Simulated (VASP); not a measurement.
# Gap of GaP, level by level, part 6 of 6

Aim: the band gap of GaP at many levels of theory on one cell, with the cost of each. LASPH is on for some levels and off for others; the table marks which. The start is a cell from a database of measured crystal structures.

VASP 6.6.1, plane waves and PAW; the level of theory is named at each step.

So far, least gap on mesh and path (eV): step 2 (bands, level LDA, k 4×4×4) 1.41; step 8 (bands, level HSE06, k 4×4×4) 2.32; step 9 (bands, level B3LYP, k 4×4×4) 2.85; step 10 (bands, level r2SCANh, k 4×4×4) 2.35; step 11 (bands, level HSE03, k 4×4×4) 2.12.

## Step 12: Bands with PBE0, k 4×4×4

This step: PBE0; plane waves and PAW (Ga_d, P) (VASP 6.6.1).

PBE0 keeps a quarter of exact exchange at all ranges; it tends to overshoot small gaps.

Contents of INCAR:

```
SYSTEM = GaP
PREC = Accurate
ENCUT = 400
EDIFF = 1E-06
NELM = 100
ISMEAR = 0
SIGMA = 0.02
LREAL = .FALSE.
ALGO = Normal
LHFCALC = .TRUE.
AEXX = 0.25
GGA = PE
LASPH = .TRUE.
NBANDS = 15
PRECFOCK = Fast
HFRCUT = -1
LORBIT = 11
LWAVE = .FALSE.
LCHARG = .FALSE.
KPAR = 4
```

Contents of POSCAR:

```
GaP
1.0
    0.0000000000      2.7252500000      2.7252500000
    2.7252500000      0.0000000000      2.7252500000
    2.7252500000      2.7252500000      0.0000000000
Ga P
1 1
Direct
    0.0000000000      0.0000000000      0.0000000000
    0.2500000000      0.2500000000      0.2500000000
```

Contents of KPOINTS:

```
Automatic mesh
0
Gamma
4 4 4
0 0 0
```

Contents of KPOINTS_OPT:

```
Line mode
6
Line-mode
Reciprocal
  0.00000000   0.00000000   0.00000000 GAMMA
  0.50000000   0.00000000   0.50000000 X

  0.50000000   0.00000000   0.50000000 X
  0.50000000   0.25000000   0.75000000 W

  0.50000000   0.25000000   0.75000000 W
  0.37500000   0.37500000   0.75000000 K

  0.37500000   0.37500000   0.75000000 K
  0.00000000   0.00000000   0.00000000 GAMMA

  0.00000000   0.00000000   0.00000000 GAMMA
  0.50000000   0.50000000   0.50000000 L

  0.50000000   0.50000000   0.50000000 L
  0.62500000   0.25000000   0.62500000 U

  0.62500000   0.25000000   0.62500000 U
  0.50000000   0.25000000   0.75000000 W

  0.50000000   0.25000000   0.75000000 W
  0.50000000   0.50000000   0.50000000 L

  0.50000000   0.50000000   0.50000000 L
  0.37500000   0.37500000   0.75000000 K

  0.62500000   0.25000000   0.62500000 U
  0.50000000   0.00000000   0.50000000 X
```

Potentials, in the order of the species: Ga_d and P (PBE family, release 64).

Started as:

```bash
$ mpirun -np 4 vasp_std
```

Numbers of over 12 decimals in the logs are rounded to 6 here.

Log:

```text
[banner, memory and clock lines left out]
running    4 mpi-ranks, on    1 nodes
[...]
LDA part: xc-table for (Slater+PW92), standard interpolation
 found WAVECAR, reading the header
 POSCAR, INCAR and KPOINTS ok, starting setup
[...]
HFRCUT set to (new)   8.520141
 reading WAVECAR
 the WAVECAR file was read successfully
 initial charge from wavefunction
 entering main loop
       N       E                     dE             d eps       ncg     rms          rms(c)
DAV:   1    -0.115658923502E+02   -0.11566E+02   -0.49874E-01   343   0.159E+01    0.132E+00
DAV:   2    -0.115643650797E+02    0.15273E-02   -0.51777E-02   337   0.352E+00    0.108E+00
DAV:   3    -0.115629580530E+02    0.14070E-02   -0.57748E-03   325   0.138E+00    0.640E-01
DAV:   4    -0.115626783584E+02    0.27969E-03   -0.88679E-04   312   0.347E-01    0.344E-01
[...]
DAV:   8    -0.115625485811E+02    0.38606E-05   -0.98512E-07   162   0.901E-03    0.341E-02
DAV:   9    -0.115625470556E+02    0.15255E-05   -0.57799E-07   134   0.612E-03    0.177E-02
DAV:  10    -0.115625464727E+02    0.58290E-06   -0.22350E-07   120   0.377E-03
   1 F= -.11562546E+02 E0= -.11562546E+02  d E =-.530651E-39
 Start KPOINTS_OPT (optional k-point list driver)
k-point batch [1-8\60]
       N       E                     dE             ncg
DAV:   1    -0.336878805171E+03   -0.31219E+04      248
DAV:   2    -0.108127638866E+04   -0.74440E+03      254
DAV:   3    -0.113844083507E+04   -0.57164E+02      303
DAV:   4    -0.113977964933E+04   -0.13388E+01      303
DAV:   5    -0.113980338218E+04   -0.23733E-01      338
DAV:   6    -0.113980409897E+04   -0.71679E-03      364
DAV:   7    -0.113980411961E+04   -0.20641E-04      331
DAV:   8    -0.113980412051E+04   -0.90277E-06      276
[...]
k-point batch [57-60\60]
       N       E                     dE             ncg
DAV:   1     0.223711316948E+04   -0.26440E+04      120
DAV:   2     0.186692215688E+04   -0.37019E+03      127
DAV:   3     0.184144935711E+04   -0.25473E+02      148
DAV:   4     0.184090887182E+04   -0.54049E+00      169
DAV:   5     0.184089901947E+04   -0.98524E-02      177
DAV:   6     0.184089865150E+04   -0.36797E-03      193
DAV:   7     0.184089864778E+04   -0.37189E-05      176
DAV:   8     0.184089864775E+04   -0.31617E-07      144
```

Run time: 50 s. Hardware: 4 MPI ranks of Intel Xeon 6975P-C (Granite Rapids), shared host; peak memory 0.61 GiB.

OUTCAR, selected parts (step 12):

```text
 POSITION                                       TOTAL-FORCE (eV/Angst)
 -----------------------------------------------------------------------------------
      0.00000      0.00000      0.00000        -0.000000     -0.000000     -0.000000
      1.36262      1.36262      1.36262         0.000000      0.000000      0.000000
 -----------------------------------------------------------------------------------
    total drift:                               -0.000048     -0.000043     -0.000023

  FREE ENERGIE OF THE ION-ELECTRON SYSTEM (eV)
  ---------------------------------------------------
  free  energy   TOTEN  =       -11.5625464727 eV

  energy  without entropy=      -11.5625464727  energy(sigma->0) =      -11.56254647

[... 2 parts as in an earlier step ...]

[... 1 further part left out ...]
[key lines of the parts left out:]
E-fermi :   4.0512
```

The electronic bands at the labelled points (eV, zero at the valence-band top; v1 is the highest filled band, c1 the lowest empty one):

```
          point     v3     v2     v1    c1    c2     c3     c4
              Γ   0.00   0.00   0.00  3.55  5.50   5.50   5.50
0.40 of the way  -2.97  -1.39  -1.39  4.05  5.59   7.69   7.69
              X  -7.40  -2.96  -2.96  3.01  3.29  12.83  12.83
0.60 of the way  -7.25  -3.61  -3.48  4.62  4.94   9.86   9.89
              W  -7.15  -3.92  -3.71  6.24  6.72   7.78   7.88
0.40 of the way  -7.14  -4.15  -3.22  5.05  6.58   8.51   8.86
              K  -7.15  -4.33  -2.49  3.64  6.48  10.20  10.23
0.60 of the way  -3.66  -1.88  -0.42  4.84  6.12   6.26   7.55
              Γ   0.00   0.00   0.00  3.55  5.50   5.50   5.50
0.40 of the way  -3.20  -0.52  -0.52  3.96  6.24   6.24   7.28
              L  -7.31  -1.23  -1.23  3.24  6.35   6.35   9.99
0.40 of the way  -7.15  -2.69  -1.60  4.30  6.21   7.24  10.07
              U  -7.15  -4.33  -2.49  3.64  6.48  10.20  10.23
0.40 of the way  -7.15  -4.25  -2.87  4.32  6.53   9.12   9.51
              W  -7.15  -3.92  -3.71  6.24  6.72   7.78   7.88
0.60 of the way  -7.11  -2.96  -1.79  4.71  5.84   7.72   9.98
              L  -7.31  -1.23  -1.23  3.24  6.35   6.35   9.99
0.60 of the way  -7.03  -3.66  -1.94  4.22  7.06   8.21   9.22
              K  -7.15  -4.33  -2.49  3.64  6.48  10.20  10.23
      jump to U  -7.15  -4.33  -2.49  3.64  6.48  10.20  10.23
0.40 of the way  -7.31  -3.73  -2.79  3.31  4.63  11.33  11.48
              X  -7.40  -2.96  -2.96  3.01  3.29  12.83  12.83
```

Of the projections kept (Ga, P), the largest for each band there; the rest of the weight can lie on other orbitals:

```
point       v3      v2      v1       c1       c2       c3       c4
    Γ   P 0.71  P 0.71  P 0.71   P 0.51  Ga 0.92  Ga 0.92  Ga 0.92
    X  Ga 0.74  P 0.59  P 0.59  Ga 0.72  Ga 0.77  Ga 0.64  Ga 0.64
    W  Ga 0.76  P 0.60  P 0.53   P 0.64  Ga 0.51  Ga 0.96  Ga 0.76
    K  Ga 0.74  P 0.56  P 0.60  Ga 0.74  Ga 0.53  Ga 0.55  Ga 0.64
    Γ   P 0.71  P 0.71  P 0.71   P 0.51  Ga 0.92  Ga 0.92  Ga 0.92
    L  Ga 0.62  P 0.63  P 0.63  Ga 0.66  Ga 0.85  Ga 0.85   P 0.58
```

The electronic bands as a text plot (rows in eV, shown from -7.4 to 5.5 only):

```
    5.2 |+++           +         ++                 +
    4.7 | ++ ++     +       ++++                     ++
    4.2 |   +      +      ++    +  +++      +++ +         +++  +
    3.6 |+     ++ ++    ++       ++   ++   +   +       + +   ++ +
    3.1 |    ++++++                     +++             +      ++
    2.5 |
    2.0 |
    1.5 |
    0.9 |
    0.4 |
   -0.1 |*                      *****
   -0.7 | **                  ***    ***
   -1.2 | ***               **  *  **   ****           ***
   -1.8 |                 **  **           ***       *** ***
   -2.3 |    **          *                    **    *       **
   -2.8 |   *  ****     *                   *   *    **   *   ***
   -3.4 |          ** **    **       *           * *           *
   -3.9 |            ***      **             *   ****      *  *
   -4.4 |               ****                  ***           **
   -5.0 |    **                       **
   -5.5 |                   **
   -6.1 |
   -6.6 |      **         **            *
   -7.1 |        *********               ************************
         Γ       X    W  K        Γ      L     U  W     L   K|U X
```

The gap is 2.99 eV, indirect, from Γ to a point between the labelled ones. Against LDA that is +1.59 eV; this run took 6.9 times the core time, on fewer points of the path.

## Step 13: Bands with PBE + SOC

This step: PBE, spin-orbit coupling; plane waves and PAW (Ga_d, P) (VASP 6.6.1).

Spin-orbit coupling needs spinors and the noncollinear program, where each band holds one electron.

Contents of INCAR:

```
SYSTEM = GaP
PREC = Accurate
ENCUT = 400
EDIFF = 1E-06
NELM = 100
ISMEAR = 0
SIGMA = 0.02
LREAL = .FALSE.
ALGO = Normal
GGA = PE
LNONCOLLINEAR = .TRUE.
MAGMOM = 0 0 0 0 0 0
NBANDS = 30
GGA_COMPAT = .FALSE.
LASPH = .TRUE.
LSORBIT = .TRUE.
LORBIT = 11
LWAVE = .FALSE.
LCHARG = .FALSE.
KPAR = 4
```

POSCAR is that of step 12.

Contents of KPOINTS:

```
Automatic mesh
0
Gamma
6 6 6
0 0 0
```

KPOINTS_OPT: that of step 12 with these lines changed.

```diff
@@ -1,3 +1,3 @@
 Line mode
-6
+16
 Line-mode
```

Started as:

```bash
$ mpirun -np 4 vasp_ncl
```

Log:

```text
[... set-up lines as in an earlier step ...]
 entering main loop
       N       E                     dE             d eps       ncg     rms          rms(c)
DAV:   1     0.116582077384E+03    0.11658E+03   -0.73839E+03  1462   0.152E+03
DAV:   2     0.561186138855E+01   -0.11097E+03   -0.10487E+03  1402   0.388E+02
DAV:   3    -0.889040003309E+01   -0.14502E+02   -0.14330E+02  1556   0.105E+02
DAV:   4    -0.936975491203E+01   -0.47935E+00   -0.47849E+00  1686   0.209E+01
[...]
DAV:  11    -0.910752161238E+01   -0.80298E-04   -0.12757E-04  1518   0.165E-01    0.142E-02
DAV:  12    -0.910753943520E+01   -0.17823E-04   -0.37042E-05  1458   0.514E-02    0.913E-03
DAV:  13    -0.910753959096E+01   -0.15576E-06   -0.15100E-06  1558   0.109E-02
   1 F= -.91075396E+01 E0= -.91075396E+01  d E =-.216964E-17  mag=     0.0000     0.0000     0.0000
 Start KPOINTS_OPT (optional k-point list driver)
k-point batch [1-22\160]
       N       E                     dE             ncg
DAV:   1     0.602985270260E+03   -0.69843E+04     1440
DAV:   2    -0.184464313556E+04   -0.24476E+04     1364
DAV:   3    -0.217067261873E+04   -0.32603E+03     1624
DAV:   4    -0.218099627909E+04   -0.10324E+02     1616
DAV:   5    -0.218123104024E+04   -0.23476E+00     1716
DAV:   6    -0.218124196335E+04   -0.10923E-01     1960
DAV:   7    -0.218124204533E+04   -0.81975E-04     1756
DAV:   8    -0.218124204678E+04   -0.14508E-05     1384
DAV:   9    -0.218124204696E+04   -0.17983E-06     1168
[...]
k-point batch [155-160\160]
       N       E                     dE             ncg
DAV:   1     0.940280786344E+04   -0.33987E+04      394
DAV:   2     0.872967914615E+04   -0.67313E+03      366
DAV:   3     0.864480932481E+04   -0.84870E+02      442
DAV:   4     0.864234922738E+04   -0.24601E+01      480
DAV:   5     0.864230193502E+04   -0.47292E-01      490
DAV:   6     0.864229931678E+04   -0.26182E-02      552
DAV:   7     0.864229930224E+04   -0.14535E-04      516
DAV:   8     0.864229930198E+04   -0.26623E-06      400
```

Run time: 33 s. Hardware: 4 MPI ranks; peak memory 1 GiB; 2.1 min of CPU time.

OUTCAR, selected parts (step 13):

```text
  Total        0.5560694      0.5560694      0.5560694      0.0000000      0.0000000     -0.0000000
  in kB       22.0085039     22.0085039     22.0085039      0.0000000      0.0000000     -0.0000000
  external PRESSURE =      22.0085039 kB  Pullay stress =       0.0000000 kB

 POSITION                                       TOTAL-FORCE (eV/Angst)
 -----------------------------------------------------------------------------------
      0.00000      0.00000      0.00000         0.000000      0.000000     -0.000000
      1.36262      1.36262      1.36262        -0.000000     -0.000000      0.000000
 -----------------------------------------------------------------------------------
    total drift:                                0.000001      0.000001      0.000001

  FREE ENERGIE OF THE ION-ELECTRON SYSTEM (eV)
  ---------------------------------------------------
  free  energy   TOTEN  =        -9.1075395910 eV

  energy  without entropy=       -9.1075395910  energy(sigma->0) =       -9.10753959

 magnetization (x)
# of ion       s       p       d       tot
------------------------------------------
    1        0.000  -0.000   0.000  -0.000
    2       -0.000  -0.000   0.000  -0.000
--------------------------------------------------
tot         -0.000  -0.000   0.000  -0.000

 magnetization (y)
# of ion       s       p       d       tot
------------------------------------------
    1        0.000   0.000   0.000   0.000
    2       -0.000   0.000   0.000  -0.000
--------------------------------------------------
tot         -0.000   0.000   0.000  -0.000

 magnetization (z)
# of ion       s       p       d       tot
------------------------------------------
    1        0.000   0.000   0.000   0.000
    2        0.000  -0.000   0.000  -0.000
--------------------------------------------------
tot          0.000  -0.000   0.000  -0.000

[... 1 part as in an earlier step ...]

[... 2 further parts left out ...]
[key lines of the parts left out:]
E-fermi :   4.7979
```

LASPH is switched on together with spin-orbit coupling, so the change from the scalar run holds both. At this level the cell is under a pressure of 2.2 GPa, so at these settings it is away from equilibrium.

The electronic bands at the labelled points (eV, zero at the valence-band top; v1 is the highest filled band, c1 the lowest empty one):

```
          point     v4     v3     v2     v1    c1    c2    c3    c4
              Γ   0.00   0.00   0.00   0.00  1.80  1.80  3.74  3.74
0.47 of the way  -1.60  -1.60  -1.57  -1.57  2.26  2.26  3.81  3.81
              X  -2.72  -2.72  -2.70  -2.70  1.62  1.62  1.79  1.79
0.47 of the way  -3.16  -3.14  -3.10  -3.06  2.60  2.62  2.78  2.79
              W  -3.61  -3.60  -3.47  -3.42  4.68  4.68  4.82  4.85
0.47 of the way  -3.85  -3.83  -2.90  -2.87  3.25  3.26  4.84  4.84
              K  -3.98  -3.95  -2.28  -2.28  2.15  2.16  4.77  4.78
0.47 of the way  -2.69  -2.67  -0.79  -0.79  3.27  3.28  5.07  5.11
              Γ   0.00   0.00   0.00   0.00  1.80  1.80  3.74  3.74
0.47 of the way  -0.67  -0.67  -0.60  -0.60  2.18  2.18  4.62  4.62
              L  -1.18  -1.18  -1.11  -1.11  1.64  1.64  4.66  4.66
0.47 of the way  -2.85  -2.84  -1.59  -1.59  2.75  2.75  4.74  4.75
              U  -3.98  -3.95  -2.28  -2.28  2.15  2.16  4.77  4.78
0.47 of the way  -3.88  -3.86  -2.79  -2.76  3.02  3.04  4.82  4.83
              W  -3.61  -3.60  -3.47  -3.42  4.68  4.68  4.82  4.85
0.53 of the way  -3.09  -3.07  -1.88  -1.85  3.32  3.32  4.24  4.28
              L  -1.18  -1.18  -1.11  -1.11  1.64  1.64  4.66  4.66
0.53 of the way  -3.14  -3.12  -1.69  -1.69  2.73  2.74  5.00  5.01
              K  -3.98  -3.95  -2.28  -2.28  2.15  2.16  4.77  4.78
      jump to U  -3.98  -3.95  -2.28  -2.28  2.15  2.16  4.77  4.78
0.47 of the way  -3.33  -3.31  -2.59  -2.58  1.83  1.83  2.83  2.85
              X  -2.72  -2.72  -2.70  -2.70  1.62  1.62  1.79  1.79
```

Of the projections kept (Ga, P), the largest for each band there; the rest of the weight can lie on other orbitals:

```
point      v4      v3      v2      v1       c1       c2       c3       c4
    Γ  P 0.72  P 0.72  P 0.72  P 0.72  Ga 0.51  Ga 0.51  Ga 0.92  Ga 0.92
    X  P 0.58  P 0.58  P 0.59  P 0.59  Ga 0.73  Ga 0.73  Ga 0.74  Ga 0.74
    W  P 0.60  P 0.60  P 0.53  P 0.53   P 0.65   P 0.65   P 0.52   P 0.52
    K  P 0.56  P 0.56  P 0.60  P 0.60  Ga 0.73  Ga 0.73  Ga 0.51  Ga 0.50
    Γ  P 0.72  P 0.72  P 0.72  P 0.72  Ga 0.51  Ga 0.51  Ga 0.92  Ga 0.92
    L  P 0.63  P 0.63  P 0.64  P 0.64  Ga 0.65  Ga 0.65  Ga 0.84  Ga 0.84
```

The gap is 1.56 eV, indirect, from Γ to a point between the labelled ones. That is the gap of PBE again, on another mesh; this run took 4.3 times the core time.

## Step 14: The ladder as a table

This step: ladder of functionals on one cell; plane waves and PAW (VASP 6.6.1).

This step runs nothing: it gathers the runs above.

A gap of 0 means none; cost is the wall time of each run, as given at its step, times its ranks, without the set-up around it; LASPH differs between rows, which moves results and costs too. Results by level, by row:

```
    level  gap (eV)  least direct gap (eV)  pressure (GPa)  cost (core minutes)  LASPH
      LDA     1.407                  1.623           -2.33                 0.48    off
      PBE     1.565                  1.814            2.66                0.507    off
   r2SCAN     1.825                  2.338            0.23                 1.87     on
   TB-mBJ     2.409                  2.993               -                 1.29     on
     SCAN       1.8                  2.195            0.08                    2     on
    HSE06     2.319                  2.859               -                  3.6     on
    B3LYP     2.854                  3.098               -                 3.47     on
  r2SCANh      2.35                  2.925               -                 3.87     on
    HSE03     2.122                   2.64               -                 3.67     on
     PBE0     2.994                  3.547               -                 3.33     on
PBE + SOC     1.562                  1.797             2.2                  2.2     on
```

## Step 15: Outcome

| Property | Result |
| --- | --- |
| gap, LDA | 1.41 eV |
| gap, PBE | 1.56 eV |
| gap, r2SCAN | 1.83 eV |
| gap, TB-mBJ | 2.41 eV |
| gap, SCAN | 1.80 eV |
| gap, HSE06 | 2.32 eV |
| gap, B3LYP | 2.85 eV |
| gap, r2SCANh | 2.35 eV |
| gap, HSE03 | 2.12 eV |
| gap, PBE0 | 2.99 eV |
| gap, PBE + SOC | 1.56 eV |

For GaP, without spin-orbit coupling, the functional decides between a gap of 1.41 eV (LDA) and 2.99 eV (PBE0), while across these levels the cost spans a factor of 8.1. HSE06 moves the gap by +0.75 eV from PBE, at about 7.1 times the core time, though on fewer points of the path. On r2SCAN the gap grows with the share of exact exchange: 1.83 eV at none, 2.35 eV at 0.10. PBE0 and HSE06 hold the same share of exact exchange; keeping its long-range part moves the gap by +0.67 eV, a figure that converges slowly with the mesh. Spin-orbit coupling changes the PBE gap by -0.00 eV (the two runs use different meshes). TB-mBJ lands +0.09 eV from HSE06 at 36 % of its cost. All levels use one geometry, and one mesh but for spin-orbit runs, kept coarse to afford the hybrids, so no gap here is fully converged. Costs come from a shared host, and the hybrids use PRECFOCK = Fast. These are single-particle gaps of a static lattice, without excitons or temperature. LASPH is on for some levels and off for others, so differences between them are not the functional's alone. The spin-orbit shifts include the switch to LASPH.

[Lines on the potential files, build, host, timing and source positions are cut from VASP's logs without a mark.]

[Logs are printed without paths, hosts, clocks, repeated set-up lines and the standing remarks that a program may print on its own settings, such as how far it seeks lower states.]

[Hosts, paths, dates, database ids (printed as entryN), source tags and the programs' standing remarks are cut or masked in the printed files.]

[A measured line is paired with the nearest computed mode of its activity, which favours agreement.]

[In band tables of VASP the shares of atoms and orbitals are scaled to a sum of 1 inside the atoms' spheres.]
